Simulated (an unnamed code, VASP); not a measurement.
## Be (hcp): VASP beside the unnamed code

Aim: how closely do two programs agree when they are given the same cell, functional and k mesh? The cell is taken from a series of runs on this material, whose earlier steps may have relaxed, scaled, displaced or heated it; both programs get it as it stands.

Method: plane waves, with VASP 6.6.1 beside it; PBE0, in the unnamed code.

## 1. Starting point

The structure is hexagonal, space group P6_3/mmc (No. 194). Conventional cell: a = 2.262 Å, b = 2.262 Å, c = 3.567 Å, α = 90.00°, β = 90.00°, γ = 120.00°. Nearest to Be lie 12 Be at 2.21 to 2.26 Å.

Coordinates:

```cif
data_structure
_symmetry_space_group_name_H-M 'P6_3/mmc'
_symmetry_Int_Tables_number 194
_cell_length_a 2.2624
_cell_length_b 2.2624
_cell_length_c 3.5668
_cell_angle_alpha 90.000
_cell_angle_beta 90.000
_cell_angle_gamma 120.000
_cell_volume 15.81
loop_
_atom_site_label
_atom_site_type_symbol
_atom_site_symmetry_multiplicity
_atom_site_Wyckoff_symbol
_atom_site_fract_x
_atom_site_fract_y
_atom_site_fract_z
_atom_site_occupancy
Be1 Be 2 c 0.33333 0.66667 0.25000 1
```

## 2. VASP: single point, PBE0

A single point takes one fixed geometry, so differences don't come from the geometry; what else differs is listed under the comparison.

Lines of VASP's logs that name or quote its potential files are left out.

The run reads the wave functions of an earlier VASP run, which isn't shown here.

Input file INCAR:

```
SYSTEM = Be
PREC = Accurate
ENCUT = 400
EDIFF = 1E-06
NELM = 100
ISMEAR = -1
SIGMA = 0.05
LREAL = .FALSE.
ALGO = Normal
LHFCALC = .TRUE.
AEXX = 0.25
GGA = PE
LASPH = .TRUE.
NBANDS = 8
PRECFOCK = Fast
LORBIT = 11
LWAVE = .FALSE.
LCHARG = .FALSE.
KPAR = 4
ISIF = 2
```

Input file POSCAR:

```
Be
1.0
    2.2624271529      0.0000000000      0.0000000000
   -1.1312135765      1.9593193886      0.0000000000
    0.0000000000      0.0000000000      3.5668202118
Be
2
Direct
    0.3333333333      0.6666666667      0.2500000000
    0.6666666667      0.3333333333      0.7500000000
```

Input file KPOINTS:

```
Automatic mesh
0
Gamma
11 11 6
0 0 0
```

PAW data sets: Be (PBE family, release 64).

Started as:

```
$ mpirun -np 4 vasp_std
```

Numbers of over 12 decimals in the logs are rounded to 6 here.

Output:

```text
[banner, memory and clock lines left out]
running    4 mpi-ranks, on    1 nodes
 distrk:  each k-point on    1 cores,    4 groups
 distr:  one band on    1 cores,    1 groups

 POSCAR found type information on POSCAR Be
 POSCAR found :  1 types and       2 ions
 LDA part: xc-table for (Slater+PW92), standard interpolation
 found WAVECAR, reading the header
 POSCAR, INCAR and KPOINTS ok, starting setup
 FFT: planning ... GRIDC
 FFT: planning ... GRID_SOFT
 FFT: planning ... GRID
 reading WAVECAR
 the WAVECAR file was read successfully
 initial charge from wavefunction
 entering main loop
       N       E                     dE             d eps       ncg     rms          rms(c)
DAV:   1    -0.773513542032E+01   -0.77351E+01   -0.82568E-02  1280   0.300E+00    0.110E-01
DAV:   2    -0.773574741373E+01   -0.61199E-03   -0.45402E-04  1216   0.101E-01    0.717E-02
DAV:   3    -0.773569806940E+01    0.49344E-04   -0.28566E-05  1120   0.319E-02    0.432E-02
DAV:   4    -0.773571611673E+01   -0.18047E-04   -0.76769E-06  1336   0.190E-02    0.257E-02
DAV:   5    -0.773573336656E+01   -0.17250E-04   -0.31686E-06  1408   0.115E-02    0.152E-02
DAV:   6    -0.773573521971E+01   -0.18531E-05   -0.11149E-06  1128   0.680E-03    0.905E-03
DAV:   7    -0.773573468393E+01    0.53578E-06   -0.34976E-07   528   0.399E-03
   1 F= -.77357347E+01 E0= -.77351010E+01  d E =-.126744E-02
```

Hardware: 4 MPI ranks of Intel Xeon Platinum 8259CL at 2.50GHz (Skylake/Cascade Lake), shared host.

From OUTCAR (step 2):

```text
ion  position               nearest neighbor table
   1  0.333  0.667  0.250-   2 2.21   2 2.21   2 2.21   2 2.21   2 2.21   2 2.21
   2  0.667  0.333  0.750-   1 2.21   1 2.21   1 2.21   1 2.21   1 2.21   1 2.21

  LATTYP: Found a hexagonal cell.
 ALAT       =     2.2624271529
 C/A-ratio  =     1.5765458823

 Subroutine GETGRP returns: Found 24 space group operations
 (whereof 12 operations were pure point group operations)

The static configuration has the point symmetry D_3d.
 The point group associated with its full space group is D_6h.

 Found     64 irreducible k-points:

   k-points           NKPTS =     64   k-points in BZ     NKDIM =    726   number of bands    NBANDS=      8

   dimension x,y,z NGX =    16 NGY =   16 NGZ =   24
   dimension x,y,z NGXF=    32 NGYF=   32 NGZF=   48

   ENCUT  =  400.0 eV  29.40 Ry    5.42 a.u.   3.69  3.69  5.82*2*pi/ulx,y,z

   NELECT =       4.0000    total number of electrons

 k-points in reciprocal lattice and weights: Automatic mesh
   0.00000000  0.00000000  0.00000000       0.001
   0.09090909  0.00000000  0.00000000       0.008
   0.18181818  0.00000000  0.00000000       0.008
   0.27272727  0.00000000  0.00000000       0.008
   0.36363636  0.00000000  0.00000000       0.008
   0.45454545  0.00000000  0.00000000       0.008
   0.09090909  0.09090909  0.00000000       0.008
   0.18181818  0.09090909  0.00000000       0.017
   0.27272727  0.09090909  0.00000000       0.017
[...]
0.27272727  0.27272727  0.50000000       0.008
   0.36363636  0.27272727  0.50000000       0.008

  exchange ACFDT corr.  =         0.00000000  see jH, gK, PRB 81, 115126

 average (electrostatic) potential at core
       1 -30.3299       2 -30.3299

 E-fermi :   7.4157

 k-point     1 :       0.0000    0.0000    0.0000
  band No.  band energies     occupation
      1      -6.4375      2.00000
      2       1.4999      2.00000
      3       8.7522      0.00000
      4      24.7856      0.00000
      5      24.7856      0.00000
      6      27.6769      0.00000
      7      27.6769      0.00000
    ...

 k-point     2 :       0.0909    0.0000    0.0000
  band No.  band energies     occupation
      1      -6.1684      2.00000
      2       1.8592      2.00000
      3       8.8219      0.00000
      4      22.8499      0.00000
      5      23.4671      0.00000
      6      27.6663      0.00000
      7      28.2570      0.00000
    ...

 k-point     3 :       0.1818    0.0000    0.0000
  band No.  band energies     occupation
      1      -5.3587      2.00000
      2       2.9429      2.00000
      3       8.9652      0.00000
      4      19.0691      0.00000
      5      21.4587      0.00000
      6      27.1155      0.00000
      7      27.3119      0.00000
    ...

  Total       -0.0335851     -0.0335851     -0.1474473      0.0000000      0.0000000      0.0000000
  in kB       -3.4032691     -3.4032691    -14.9412331      0.0000000      0.0000000      0.0000000
  external PRESSURE =      -7.2492571 kB  Pullay stress =       0.0000000 kB

  energy-cutoff  :      400.00
  volume of cell :       15.81
      direct lattice vectors                 reciprocal lattice vectors
     2.262427153  0.000000000  0.000000000     0.442003182  0.255190656  0.000000000
    -1.131213576  1.959319389  0.000000000     0.000000000  0.510381312  0.000000000
     0.000000000  0.000000000  3.566820212     0.000000000  0.000000000  0.280361762

 POSITION                                       TOTAL-FORCE (eV/Angst)
 -----------------------------------------------------------------------------------
     -0.00000      1.30621      0.89171         0.000000     -0.000000      0.000000
      1.13121      0.65311      2.67512        -0.000000      0.000000     -0.000000
 -----------------------------------------------------------------------------------
    total drift:                                0.000000      0.000000     -0.000000

  FREE ENERGIE OF THE ION-ELECTRON SYSTEM (eV)
  ---------------------------------------------------
  free  energy   TOTEN  =        -7.7357346839 eV

  energy  without entropy=       -7.7344672442  energy(sigma->0) =       -7.73510096

 total charge
# of ion       s       p       d       tot
------------------------------------------
    1        0.404   0.779   0.000   1.183
    2        0.404   0.779   0.000   1.183
--------------------------------------------------
tot          0.808   1.558   0.000   2.366

[... 3 further parts left out ...]
```

The run ends at a pressure of -0.72 GPa.

## 3. The unnamed code: single point, PBE0

The unnamed code runs on its default PAW (the set named soft_2) files.

The same cell, functional, mesh and smearing now go to the unnamed code.

Input file input.yaml:

```yaml
crystal:
  lattice:
    - [2.2624271529, 0.0, 0.0]
    - [-1.1312135765, 1.9593193886, 0.0]
    - [0.0, 0.0, 3.5668202118]
  atoms:
    - { symbol: Be, position: [0.3333333333, 0.6666666667, 0.25] }
    - { symbol: Be, position: [0.6666666667, 0.3333333333, 0.75] }
basis:
  ecutwfc: 420
  xc_grid: 2
hamiltonian:
  xc: pbe0
kpoints:
  mp_grid: { grid: [11, 11, 6] }
scf:
  occupations: { method: fermi_dirac, width: 0.05 }
  max_iter: 150
output:
  forces: true
  stress: true
checkpoint:
  write: "../pbe0.run"
  compress: false
  write_wavefunctions: false
  write_every: 100000
```

Started as:

```
$ dft run input.yaml --threads 4 --pin off --max-ram 9420MiB --backend cpu --events-out ev --progress --plain --runs-dir out
```

Output:

```text
Warning: output.stress: scf.convergence.dr2_threshold = 1e-7 eV (the SCF's general default) is looser than the 2e-10 eV advised for a printed stress (1e-10 eV for each atom of the cell: 2). What an SCF threshold leaves in a stress goes as its square root, and in the free energy as the threshold itself, and one threshold admits the most on a small cell: [figures from the program's tests cut] Set scf.convergence.dr2_threshold to 2e-10 eV or tighter. The threshold is an SCF's pass mark: one that does not reach it within its budget of iterations ends unconverged, or closes short of it on a stop that the run arms, and scf.convergence.dr2_threshold's page says what that costs each kind of run
Warning: output.stress: scf.exx.energy_threshold = 1e-6 eV is looser than the 2e-8 eV advised for a stress under a hybrid functional (1e-8 eV for each atom of the cell: 2). Every SCF of the exchange loop can meet its threshold on dr2 while the loop round them stops early: no threshold on dr2 bounds what that leaves in the stress. Set scf.exx.energy_threshold to 2e-8 eV or tighter. The threshold is the loop's pass mark: a loop that does not reach it within its budget of cycles ends unconverged, and scf.exx.energy_threshold's page has the law
Engine: dft, aarch64-unknown-linux-gnu
Pseudopotentials: kind: paw
Pseudopotential: Be, paw, valence charge 2, recommended cutoff 420 eV (normal), Be.paw
Functional definition: PBE0
  parameter a = 0.25
  parameter kappa = 0.804
  parameter beta = 0.066725
  exchange = (1 - a)*pbe_x(kappa = kappa, mu = beta*pi^2/3) + a*exact_x
  correlation = pbe_c(beta = beta)
Crystal: 2 atoms, lattice volume = 15.811 Å³
Basis set: ecut = 420 eV, 311 PW (Γ), exchange–correlation on 32×32×48 points (8 copies of the dense FFT grid, shifted against one another)
Bands: 6, of which v1, the nominal top of the filled ones, is band 2 counted from 1 (1 counted from 0)
Symmetry: 24 space group operations
Space group: P63/mmc (ITA 194), of the structure as read, at distance tolerance 2.5e-5 Å
k-points: 64 of 726
Non-local potential: Be, projectors of the file, l = 0: 2, l = 1: 2, l = 2: 1
PAW form: soft (Blöchl's): semilocal exchange-correlation on the pseudo side does not see the compensation charge
PAW frozen core: Be, regenerated for the run's functional, and the local potential with it (the file was generated under x = pbe(κ = 0.804, μ = 0.219515), c = pbe(β = 0.066725))
PAW one-centre angular grid: Be, 110 points (default); XC on 64 Gauss nodes
Initial density: superposition of atomic densities (neutral atoms: chi_scale 0, normalization atom), corrected by the library's trained network
Initial wavefunctions: pseudopotential atomic-orbital guess
Functional: x = pbe(κ = 0.804, μ = 0.219515), c = pbe(β = 0.066725), warm-up for x = 0.75 pbe(κ = 0.804, μ = 0.219515) + 0.25 exact, c = pbe(β = 0.066725)
SCF iter   1: F=—  HF=-185.506435 eV  |F-HF|=—  |Δ(HF+E_count)|=         —  Δρ=1.63e-3  dr2=2.96e-4  ethr=1.77e-3  ⟨swp⟩=6.5  Hψ=1837  notcnv=0
preconditioner: auto → none  [metal: Δε(μ)=0.097 eV  Ē_g=12.934 eV  σ=0.050 eV  W_gap=0.42  n_scr=2 (ndim 8)  ℏωp=18.7 eV  f_vac=0.000  D(μ)=0.38/eV (n_scr^D=2)  sad-step TF]
SCF iter   2: F=—  HF=-185.506422 eV  |F-HF|=—  |Δ(HF+E_count)|=   1.25e-5  Δρ=1.01e-3  dr2=1.16e-4  ethr=7.40e-6  ⟨swp⟩=2.2  Hψ=567  notcnv=0  defer=9
iter 3 solved again at ethr=1.99e-9 eV; its pass at ethr=2.91e-6 eV (dr2=7.97e-8 eV) is discarded
SCF iter   3: F=—  HF=-185.506390 eV  |F-HF|=—  |Δ(HF+E_count)|=   3.17e-5  Δρ=3.09e-5  dr2=7.76e-8  ethr=1.99e-9  ⟨swp⟩=3.0  Hψ=1180  notcnv=1
SCF iter   4: F=-185.506390 eV  HF=-185.506390 eV  |F-HF|=4.87e-11  |Δ(HF+E_count)|=   4.39e-7  Δρ=1.67e-6  dr2=2.24e-10  ethr=1.94e-9  ⟨swp⟩=2.0  Hψ=522  notcnv=0  defer=2
SCF 1 converged in 4 iterations: F = -185.506390 eV  dr2 = 2.24e-10
  greatest PAW one-centre occupation: 0.359 electrons in one spin orbital (limit 2), on the Be atom at site 1 (counted from 0), in its partial waves of l = 0
Initial density: handed on by an earlier stage of this run
Initial wavefunctions: those handed on with the density
Functional: x = 0.75 pbe(κ = 0.804, μ = 0.219515) + 0.25 exact, c = pbe(β = 0.066725)
Frozen-core exchange: fock
iter 1 solved again at ethr=1.20e-5 eV; its pass at ethr=1.00e-1 eV (dr2=4.81e-4 eV) is discarded
SCF iter   1: F=—  HF=-185.793652 eV  |F-HF|=—  |Δ(HF+E_count)|=         —  Δρ=2.15e-3  dr2=5.85e-4  ethr=1.20e-5  ⟨swp⟩=4.3  Hψ=2030  notcnv=0
preconditioner: auto → none  [insulator: Δε(μ)=0.207 eV  Ē_g=15.239 eV  σ=0.050 eV  W_gap=0.59  n_scr=2 (ndim 8)  ℏωp=18.7 eV  f_vac=0.000  D(μ)=0.24/eV (n_scr^D=0)]
SCF iter   2: F=—  HF=-185.793378 eV  |F-HF|=—  |Δ(HF+E_count)|=   2.74e-4  Δρ=1.00e-3  dr2=1.99e-4  ethr=1.20e-5  ⟨swp⟩=2.0  Hψ=515  notcnv=0
SCF iter   3: F=—  HF=-185.793303 eV  |F-HF|=—  |Δ(HF+E_count)|=   7.57e-5  Δρ=1.41e-5  dr2=9.09e-5  ethr=2.67e-6  ⟨swp⟩=2.0  Hψ=515  notcnv=0
SCF iter   4: F=—  HF=-185.794026 eV  |F-HF|=—  |Δ(HF+E_count)|=   7.23e-4  Δρ=1.98e-4  dr2=8.85e-6  ethr=3.40e-10  ⟨swp⟩=5.0  Hψ=1454  notcnv=0  defer=3
[...]
Mixer restart at iter 6: flushing history
SCF iter   7: F=—  HF=-185.794047 eV  |F-HF|=—  |Δ(HF+E_count)|=   7.53e-6  Δρ=6.59e-6  dr2=6.34e-6  ethr=6.99e-11  ⟨swp⟩=3.2  Hψ=691  notcnv=0  defer=4
SCF iter   8: F=—  HF=-185.794058 eV  |F-HF|=—  |Δ(HF+E_count)|=   1.12e-5  Δρ=1.18e-5  dr2=7.18e-6  ethr=6.99e-11  ⟨swp⟩=2.3  Hψ=555  notcnv=0  defer=5
SCF iter   9: F=—  HF=-185.794069 eV  |F-HF|=—  |Δ(HF+E_count)|=   1.10e-5  Δρ=1.21e-5  dr2=6.00e-6  ethr=6.99e-11  ⟨swp⟩=2.4  Hψ=560  notcnv=0  defer=4
SCF iter  10: F=—  HF=-185.794080 eV  |F-HF|=—  |Δ(HF+E_count)|=   1.03e-5  Δρ=1.03e-5  dr2=3.81e-6  ethr=6.99e-11  ⟨swp⟩=2.4  Hψ=560  notcnv=0  defer=4
SCF iter  11: F=-185.794089 eV  HF=-185.794089 eV  |F-HF|=4.60e-8  |Δ(HF+E_count)|=   9.80e-6  Δρ=5.16e-6  dr2=9.00e-7  ethr=6.99e-11  ⟨swp⟩=3.0  Hψ=626  notcnv=0  defer=3
SCF 2 stopped early in 11 iterations: F = -185.794089 eV  dr2 = 9.00e-7
hybrid outer 1: dexx = +1.036e-3 eV, tail = 3.57e-6 eV
Frozen-core exchange: fock
SCF iter   1: F=—  HF=-185.794027 eV  |F-HF|=—  |Δ(HF+E_count)|=         —  Δρ=5.89e-5  dr2=5.24e-6  ethr=2.86e-7  ⟨swp⟩=2.3  Hψ=787  notcnv=0
preconditioner: auto → none  [insulator: Δε(μ)=0.247 eV  Ē_g=15.232 eV  σ=0.050 eV  W_gap=0.51  n_scr=2 (ndim 8)  ℏωp=18.7 eV  f_vac=0.000  D(μ)=0.19/eV (n_scr^D=0)]
SCF iter   2: F=—  HF=-185.794102 eV  |F-HF|=—  |Δ(HF+E_count)|=   7.50e-5  Δρ=5.64e-6  dr2=1.59e-6  ethr=1.12e-8  ⟨swp⟩=2.7  Hψ=574  notcnv=0
SCF iter   3: F=—  HF=-185.794105 eV  |F-HF|=—  |Δ(HF+E_count)|=   3.00e-6  Δρ=1.68e-5  dr2=6.57e-8  ethr=5.93e-11  ⟨swp⟩=4.1  Hψ=881  notcnv=0
SCF iter   4: F=-185.794105 eV  HF=-185.794105 eV  |F-HF|=5.00e-12  |Δ(HF+E_count)|=   3.51e-8  Δρ=2.47e-7  dr2=1.17e-9  ethr=5.93e-11  ⟨swp⟩=3.0  Hψ=645  notcnv=0  defer=1
SCF 3 converged in 4 iterations: F = -185.794105 eV  dr2 = 1.17e-9
  Residual-converged pass: ⟨swp⟩=2.0  Hψ=501  notcnv=0  max |occ|·‖R‖ = 2.4e-6 eV (tolerance 2.4e-6 eV)  dr2=1.16e-9  dr2_onsite=6.85e-13  max |Δocc| = 4.1e-13
hybrid outer 2: dexx = +1.514e-6 eV, tail = 4.10e-9 eV, Δε = 1.33e-2 eV (about 7.98e-4 eV left of the loop's levels)
hybrid SCF converged: 2 outer / 15 inner (+4 warm-up), last move |dexx| = 1.51e-6 eV, tail = 4.10e-9 eV
Stability not checked: this state was not tested for a lower state beside it, because the functional holds exact exchange (a hybrid, or Hartree-Fock), whose exchange loop this test does not read (fock_operator; see scf.lower_state_search)
Free energy (F): -185.794105 eV
Frozen-core exchange: fock
Harris-Foulkes:  -185.794105 eV  (|F-HF|=5.00e-12)
Internal energy: -185.792711 eV  (E = F + TS)
E sigma→0 (E₀):  -185.793408 eV
Entropy (-TS):   -0.001394 eV (-0.697 meV/atom)
Fermi energy:    8.521867 eV
--- Per-component energies (eV) ---
  E_band       = 7.667540
  E_kinetic    = 42.015205
  E_local      = 5.995289  (includes V_loc(G=0)·N_el)
  E_nonlocal   = 8.594357
  E_hartree    = 0.090129
  E_xc         = -31.075506
  E_vxc        = -32.781773  (∫ρ·V_xc dr)
  E_exx        = -6.813709  (= α·E_x^exact, valence–valence)
  E_paw        = -121.089279  (= ΣΔE_a)
  E_vpaw       = -2.708380  (= ΣTr[D̂ρ^β])
  E_aug_tail   = -0.000001  (compensation charges beyond the density's cutoff)
  E_ewald      = -83.491952
  E_core_change = -0.017244  (= ΣΔE_core)
  E_smearing   = -0.001394  (= −TS)
  E_closure    = 0.000000  (closes the sum)
  Σ components = -185.794105   (vs F -185.794105, Δ=0.00e0)
--- Forces (eV/Å), atoms counted from 1 ---
  atom   1  Be     0.00000000    -0.00000000     0.00000000
  atom   2  Be    -0.00000000     0.00000000    -0.00000000
  max |Σ_I F_I| component: 3.70e-17 eV/Å
--- Stress (GPa, compression-positive) ---
       -0.276329       0.000000      -0.000000
        0.000000      -0.276329       0.000000
       -0.000000       0.000000      -1.467390
  P = ⅓ Tr σ = -0.6733 GPa (-6.733 kbar)
--- Band table (eV; the first three rows and the last of 64) ---
  k-point 0: bands = ["-5.3272", "2.6113", "9.8517", "25.9015"]
  k-point 1: bands = ["-5.0541", "1.2342", "11.7855", "26.1260"]
  k-point 2: bands = ["-4.2352", "-0.9852", "15.6597", "24.9445"]
  k-point 63: bands = ["5.8531", "5.8531", "9.4073", "9.4073"]
  guard bands above this table: 2 of the run's 6 bands. The solve was not asked for them (output.publish_guard_bands: true or output.eigenvalues: true publishes all)
```

Run time: 38 s. Hardware: 4 threads of Arm Neoverse V2, overloaded host.

The run ends at a pressure of -0.67 GPa.

## 4. Differences

Known differences besides the potentials themselves: exact exchange at q = 0 is treated differently, which shows on coarse meshes; VASP keeps PBE cores, the unnamed code makes them for the functional; the cutoff is 420 eV in the unnamed code and 400 eV in VASP; VASP takes a coarser grid for exact exchange (PRECFOCK = Fast). Total energies have different zeros and are not compared.

Compared:

| quantity | unnamed code | VASP | difference |
| --- | --- | --- | --- |
| pressure (GPa) | -0.67 | -0.72 | +0.05 |

## 5. Outcome

* difference in pressure (single point, PBE0): 0.052 GPa

The difference in pressure is 0.052 GPa (single point, PBE0), within the 1 GPa picked in this series as the mark of a large difference. Such differences can come from data sets, numerical settings and the points named under the comparisons, not from the functional's error against experiment.

[Lines on the potential files, build, host, timing and source positions are cut from VASP's logs without a mark.]

[Logs are printed without paths, hosts, clocks, repeated set-up lines and the standing remarks that a program may print on its own settings, such as how far it seeks lower states.]

[Hosts, paths, dates, database ids (printed as entryN), source tags and the programs' standing remarks are cut or masked in the printed files.]

[VASP runs that did not converge can be left out without a line of their own.]
